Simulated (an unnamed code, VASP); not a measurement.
# SnS2 in two plane-wave programs, part 2 of 2

Aim: how closely do two programs agree when they are given the same cell, functional and k mesh? The cell is taken from a series of runs on this material, whose earlier steps may have relaxed, scaled, displaced or heated it; both programs get it as it stands.

VASP 6.6.1 and the unnamed code.

So far: The starting structure; the unnamed code: relaxation of cell and atoms, PBEsol with D3(BJ).

### Step 3. VASP: relaxation of cell and atoms, PBEsol with D3(BJ)

Level of this step: PBEsol with D3(BJ); plane waves and PAW (Sn_d, S) (VASP).

The same cell, functional, mesh and smearing now go to VASP, with its own data sets.

Lines of VASP's logs that name or quote its potential files are left out.

INCAR

```
SYSTEM = SnS2
PREC = Accurate
ENCUT = 500
EDIFF = 1E-07
NELM = 120
ISMEAR = 0
SIGMA = 0.02
LREAL = .FALSE.
ALGO = Normal
GGA = PS
IVDW = 12
NBANDS = 32
LORBIT = 11
LWAVE = .FALSE.
LCHARG = .FALSE.
ISIF = 3
IBRION = 2
NSW = 80
EDIFFG = -0.005
LASPH = .TRUE.
GGA_COMPAT = .FALSE.
NELMIN = 4
EFERMI = MIDGAP
KPAR = 2
```

POSCAR

```
SnS2
1.0
    3.6235120000      0.0000000000      0.0000000000
   -1.8117560000      3.1380530000      0.0000000000
    0.0000000000      0.0000000000     11.1819100000
Sn S
2 4
Direct
    0.3333332802      0.6666665604      0.6251585820
    0.6666667198      0.3333334396      0.1251585820
    0.6666667198      0.3333334396      0.7568630941
    0.3333332802      0.6666665604      0.2568630941
    0.0000000000      0.0000000000      0.9929803585
    0.0000000000      0.0000000000      0.4929803585
```

KPOINTS

```
Automatic mesh
0
Gamma
9 9 4
0 0 0
```

Potentials, in the order of the species: Sn_d and S (PBE family, release 64).

The run is started by

```console
$ mpirun -np 2 vasp_std
```

Numbers of over 12 decimals in the logs are rounded to 6 here.

What it wrote:

```text
[banner, memory and clock lines left out]
running    2 mpi-ranks, on    1 nodes
 distrk:  each k-point on    1 cores,    2 groups
 distr:  one band on    1 cores,    1 groups

 POSCAR found type information on POSCAR SnS
 POSCAR found :  2 types and       6 ions
|                                                                             |
|               ----> ADVICE to this user running VASP <----                  |
|                                                                             |
|     You enforced a specific xc type in the INCAR file but a different       |
|     [... a line on the potential file left out ...]
|     I HOPE YOU KNOW WHAT YOU ARE DOING!                                     |
|                                                                             |

 LDA part: xc-table for (Slater+PW92), standard interpolation
 POSCAR, INCAR and KPOINTS ok, starting setup
 FFT: planning ... GRIDC
 FFT: planning ... GRID_SOFT
 FFT: planning ... GRID
 WAVECAR not read
 entering main loop
       N       E                     dE             d eps       ncg     rms          rms(c)
DAV:   1     0.515694440221E+03    0.51569E+03   -0.23842E+04  2408   0.199E+03
DAV:   2     0.495038406951E+02   -0.46619E+03   -0.45308E+03  2384   0.545E+02
DAV:   3    -0.254174483224E+02   -0.74921E+02   -0.73460E+02  2824   0.177E+02
DAV:   4    -0.292190725823E+02   -0.38016E+01   -0.37787E+01  2752   0.436E+01
DAV:   5    -0.293549586585E+02   -0.13589E+00   -0.13580E+00  3336   0.832E+00    0.128E+01
DAV:   6    -0.285375092529E+02    0.81745E+00   -0.16040E+00  3264   0.127E+01    0.872E+00
DAV:   7    -0.284839019881E+02    0.53607E-01   -0.78236E-01  3104   0.547E+00    0.112E+00
DAV:   8    -0.284636209795E+02    0.20281E-01   -0.12984E-01  3216   0.315E+00    0.982E-01
DAV:   9    -0.284638694884E+02   -0.24851E-03   -0.77271E-03  2968   0.485E-01    0.261E-01
DAV:  10    -0.284638476672E+02    0.21821E-04   -0.87063E-04  3368   0.273E-01    0.186E-01
DAV:  11    -0.284638672594E+02   -0.19592E-04   -0.21031E-04  2984   0.850E-02    0.484E-02
DAV:  12    -0.284638717323E+02   -0.44729E-05   -0.14159E-05  3144   0.236E-02    0.157E-02
DAV:  13    -0.284638725900E+02   -0.85769E-06   -0.66238E-06  3264   0.217E-02    0.710E-03
DAV:  14    -0.284638727493E+02   -0.15936E-06   -0.47514E-07  2464   0.503E-03    0.576E-03
DAV:  15    -0.284638728644E+02   -0.11510E-06   -0.81100E-08  1968   0.222E-03    0.392E-03
DAV:  16    -0.284638728992E+02   -0.34707E-07   -0.54230E-08  1864   0.155E-03
   1 F= -.30297550E+02 E0= -.30297550E+02  d E =-.302976E+02
[...]
2 F= -.30297564E+02 E0= -.30297564E+02  d E =-.137330E-04
[...]
3 F= -.30297575E+02 E0= -.30297575E+02  d E =-.251700E-04
[...]
4 F= -.30297576E+02 E0= -.30297576E+02  d E =-.252744E-04
[...]
5 F= -.30297585E+02 E0= -.30297585E+02  d E =-.906142E-05
 trial-energy change:   -0.000009  1 .order   -0.000010   -0.000011   -0.000008
 step:   2.8710(harm=  2.8710)  dis= 0.00107  next Energy=   -30.297593 (dE=-0.178E-04)
 bond charge predicted
       N       E                     dE             d eps       ncg     rms          rms(c)
DAV:   1    -0.284613366553E+02    0.68922E-03   -0.35863E-03  2824   0.481E-01    0.447E-02
DAV:   2    -0.284613104829E+02    0.26172E-04   -0.19685E-04  3168   0.124E-01    0.220E-02
DAV:   3    -0.284613022371E+02    0.82458E-05   -0.14680E-05  3120   0.419E-02    0.123E-02
DAV:   4    -0.284613006079E+02    0.16292E-05   -0.54532E-06  3392   0.262E-02    0.317E-03
DAV:   5    -0.284613011065E+02   -0.49859E-06   -0.59562E-07  2632   0.565E-03    0.956E-04
DAV:   6    -0.284613012192E+02   -0.11270E-06   -0.45258E-08  1736   0.178E-03    0.503E-04
DAV:   7    -0.284613013010E+02   -0.81742E-07   -0.11341E-08  1560   0.987E-04
   6 F= -.30297592E+02 E0= -.30297592E+02  d E =-.167085E-04
 curvature:  -1.61 expect dE=-0.137E-04 dE for cont linesearch -0.174E-09
 trial: gam= 0.71652 g(F)=  0.232E-06 g(S)=  0.831E-05 ort = 0.388E-07 (trialstep = 0.115E+01)
 search vector abs. value=  0.157E-04
 reached required accuracy - stopping structural energy minimisation
```

Parts of OUTCAR (step 3):

```text
ion  position               nearest neighbor table
   1  0.333  0.667  0.625-   3 2.56   3 2.56   3 2.56   6 2.56   6 2.56   6 2.56
   2  0.667  0.333  0.125-   4 2.56   4 2.56   4 2.56   5 2.56   5 2.56   5 2.56
   3  0.667  0.333  0.757-   1 2.56   1 2.56   1 2.56
   4  0.333  0.667  0.257-   2 2.56   2 2.56   2 2.56
   5  0.000  0.000  0.993-   2 2.56   2 2.56   2 2.56
   6  0.000  0.000  0.493-   1 2.56   1 2.56   1 2.56

  LATTYP: Found a hexagonal cell.
 ALAT       =     3.6235120000
 C/A-ratio  =     3.0859315493

 Subroutine GETGRP returns: Found 12 space group operations
 (whereof  6 operations were pure point group operations)

The static configuration has the point symmetry C_3v.
 The point group associated with its full space group is C_6v.

 Found     36 irreducible k-points:

   k-points           NKPTS =     36   k-points in BZ     NKDIM =     36   number of bands    NBANDS=     32

   dimension x,y,z NGX =    28 NGY =   28 NGZ =   84
   dimension x,y,z NGXF=    56 NGYF=   56 NGZF=  168

   ENCUT  =  500.0 eV  36.75 Ry    6.06 a.u.   6.61  6.61 20.39*2*pi/ulx,y,z

   NELECT =      52.0000    total number of electrons

 k-points in reciprocal lattice and weights: Automatic mesh
   0.00000000  0.00000000  0.00000000       0.003
   0.11111111  0.00000000  0.00000000       0.019
   0.22222222 -0.00000000  0.00000000       0.019
   0.33333333  0.00000000  0.00000000       0.019
   0.44444444 -0.00000000  0.00000000       0.019
   0.11111111  0.11111111  0.00000000       0.019
   0.22222222  0.11111111  0.00000000       0.037
   0.33333333  0.11111111  0.00000000       0.037
   0.44444444  0.11111111  0.00000000       0.019
[...]
0.33333333  0.22222222  0.50000000       0.037
   0.33333333  0.33333333  0.50000000       0.006

 Edisp (eV)   -1.83556

 average (electrostatic) potential at core
       1-100.7744       2-100.7744       3 -85.0968       4 -85.0968       5 -85.1030
       6 -85.1030

 E-fermi :   6.1157

 k-point     1 :       0.0000    0.0000    0.0000
  band No.  band energies     occupation
    ...
     22       4.9920      2.00000
     23       4.9920      2.00000
     24       5.2567      2.00000
     25       5.2567      2.00000
     26       5.6771      2.00000
     27       7.3487      0.00000
     28       8.8169      0.00000
     29       8.9128      0.00000
     30       9.1672      0.00000
     31      10.5741      0.00000
    ...

 k-point     2 :       0.1111    0.0000    0.0000
  band No.  band energies     occupation
    ...
     22       4.5315      2.00000
     23       4.6877      2.00000
     24       5.0344      2.00000
     25       5.3738      2.00000
     26       5.6904      2.00000
     27       8.0762      0.00000
     28       8.5840      0.00000
     29       9.6010      0.00000
     30       9.7596      0.00000
     31      10.6285      0.00000
    ...

 k-point     3 :       0.2222   -0.0000    0.0000
  band No.  band energies     occupation
    ...
     22       3.8885      2.00000
     23       4.0270      2.00000
     24       4.9145      2.00000
     25       5.3913      2.00000
     26       5.5404      2.00000
     27       7.7657      0.00000
     28       8.2799      0.00000
     29       9.9978      0.00000
     30      10.4623      0.00000
     31      11.3579      0.00000
    ...

 Edisp (eV)   -1.83629

  Total       0.01083     0.01083    -0.02826     0.00000     0.00000     0.00000
  in kB       0.13671     0.13671    -0.35656     0.00000     0.00000     0.00000
  external pressure =       -0.03 kB  Pullay stress =        0.00 kB

  energy-cutoff  :      500.00
  volume of cell :      126.98
      direct lattice vectors                 reciprocal lattice vectors
     3.621803526  0.000000000  0.000000000     0.276105535  0.159409627 -0.000000000
    -1.810901763  3.136573419  0.000000000     0.000000000  0.318819255  0.000000000
     0.000000000  0.000000000 11.177345539     0.000000000  0.000000000  0.089466680

 POSITION                                       TOTAL-FORCE (eV/Angst)
 -----------------------------------------------------------------------------------
      0.00000      2.09105      6.98771         0.000000      0.000000     -0.001265
      1.81090      1.04552      1.39904        -0.000000     -0.000000     -0.001265
      1.81090      1.04552      8.46080        -0.000000      0.000000      0.000673
      0.00000      2.09105      2.87213         0.000000     -0.000000      0.000673
      0.00000      0.00000     11.09771         0.000000     -0.000000      0.000593
     -1.81090      3.13657      5.50903         0.000000      0.000000      0.000593
 -----------------------------------------------------------------------------------
    total drift:                               -0.000000     -0.000000      0.000005

  FREE ENERGIE OF THE ION-ELECTRON SYSTEM (eV)
  ---------------------------------------------------
  free  energy   TOTEN  =       -30.2975922331 eV

  energy  without entropy=      -30.2975922331  energy(sigma->0) =      -30.29759223

 reached required accuracy - stopping structural energy minimisation

 total charge
# of ion       s       p       d       tot
------------------------------------------
    1        1.025   1.076  10.156  12.257
    2        1.025   1.076  10.156  12.257
    3        1.363   2.319   0.000   3.682
    4        1.363   2.319   0.000   3.682
    5        1.362   2.317   0.000   3.679
    6        1.362   2.317   0.000   3.679
--------------------------------------------------
tot          7.502  11.422  20.313  39.237

[... 3 further parts left out ...]
```

The run keeps the 12 symmetry operations of its start, so it cannot find a distortion of lower symmetry.

### Step 4. Differences

Known differences besides the potentials themselves: the cutoff is 420 eV in the unnamed code and 500 eV in VASP; the unnamed code makes its cores anew for this functional, VASP keeps those of its PBE data sets; the unnamed code adds a Pulay correction to the stress that steers its cell, VASP none. Total energies have different zeros and are not compared.

Both answers:

| quantity | unnamed code | VASP | difference |
| --- | --- | --- | --- |
| volume (Å³) | 127.15 | 126.98 | +0.14 % |
| edge a after relaxation, in the typed setting (Å) | 3.623 | 3.622 | +0.05 % |
| edge c after relaxation, in the typed setting (Å) | 11.182 | 11.177 | +0.04 % |

### Step 5. Summary of results

```
difference in volume (relaxation of cell and atoms, PBEsol with D3(BJ)) : 0.14 %
```

What this shows: The difference in volume is 0.14 % (relaxation of cell and atoms, PBEsol with D3(BJ)), within the 1.2 % picked in this series as the mark of a large difference, as far as the stopping tolerances let one tell. 1 further pair of this series is not shown here. Such differences can come from data sets, numerical settings and the points named under the comparisons, not from the functional's error against experiment.

[Lines on the potential files, build, host, timing and source positions are cut from VASP's logs without a mark.]

[Logs are printed without paths, hosts, clocks, repeated set-up lines and the standing remarks that a program may print on its own settings, such as how far it seeks lower states.]

[Hosts, paths, dates, database ids (printed as entryN), source tags and the programs' standing remarks are cut or masked in the printed files.]

[VASP runs that did not converge can be left out without a line of their own.]
